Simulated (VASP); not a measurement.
# ScSiGeSb: pressure against volume scale, fitted and tested on a withheld row

System: ScSiGeSb, 1 Sb, 1 Ge, 1 Sc and 1 Si in the cell, space group Cm. It takes the structure of a Materials Project entry for GeSb (space group 225 there), with some of its atoms replaced by other elements, volume scaled by an estimate. From the study “ScSiGeSb: structure and properties in VASP”.

Method: r2SCAN-L; plane waves and PAW (Sb, Ge_d, Sc_sv, Si); invented cell (VASP 6.6.1). Settings shared by all rows: PAW release PBE 64, 8×8×4 k-mesh, ENCUT 410 eV, ISMEAR 0, SIGMA 0.05 eV. Spin-orbit coupling is left out, and with elements this heavy it would split and shift bands near the Fermi level. The k-sampling is coarse for a metal, so the Fermi level, pressures and the shape of the cell carry errors. All values are for a static lattice at zero temperature.

Results; the value marked ? is withheld:

| volume scale | pressure (GPa) |
| --- | --- |
| 0.94 | 5.186 |
| 0.96 | 3.282 |
| 0.98 | 1.556 |
| 1 | 0.004 |
| 1.02 | ? |
| 1.04 | -2.652 |
| 1.06 | -3.746 |

**Question.** What pressure should the row at volume scale = 1.02 hold? Fit a suitable law to the other rows.

**Law.** The bulk modulus is B = −dP/d ln V, and it changes with volume, so the pressure is fitted as a parabola in u = ln(V/1). In symbols, P = c0 + c1 u + c2 u², with pressure in GPa.

**Fit.** Least squares on 6 rows gives c0 = -3.6174e-4, c1 = -73.7938 and c2 = 162.138.

```csv
volume scale,u,computed,fit,computed − fit
0.94,-0.061875,5.186,5.1864,-0.0004
0.96,-0.040822,3.282,3.2822,-0.0002
0.98,-0.020203,1.556,1.5566,-0.0006
1,0,0.004,-0.0004,0.0044
1.04,0.039221,-2.652,-2.6452,-0.0068
1.06,0.058269,-3.746,-3.7497,0.0037
```

At V = 1, where u = 0, the slope gives B = −dP/d ln V = 73.8 GPa. The fit crosses zero pressure at u = -4.9e-6, V = 1.

Shape and fractional positions are held, so this modulus can lie above that of a cell free to relax.

**Prediction.** At volume scale = 1.02, u = 0.019803, so the law predicts -1.3981 GPa. The computed value is -1.414 GPa, 0.0159 below the prediction (1.1 % of it). The row lies between fitted rows, so this is an interpolation. The miss is 4.4 times the rms residual of the fit, 0.0037.

Measured cost of this study's runs, whether or not they are used above (VASP, SCF, ScSiGeSb, 4 atoms, k-mesh 8×8×4, cutoff 410 eV): 7 runs, 64 to 80 s each, on 2 MPI ranks of Intel Xeon 6975P-C (Granite Rapids), shared host.

[Lines on the potential files, build, host, timing and source positions are cut from VASP's logs without a mark.]

[Logs are printed without paths, hosts, clocks, repeated set-up lines and the standing remarks that a program may print on its own settings, such as how far it seeks lower states.]

[Hosts, paths, dates, database ids (printed as entryN), source tags and the programs' standing remarks are cut or masked in the printed files.]

[A measured line is paired with the nearest computed mode of its activity, which favours agreement.]

[In band tables of VASP the shares of atoms and orbitals are scaled to a sum of 1 inside the atoms' spheres.]
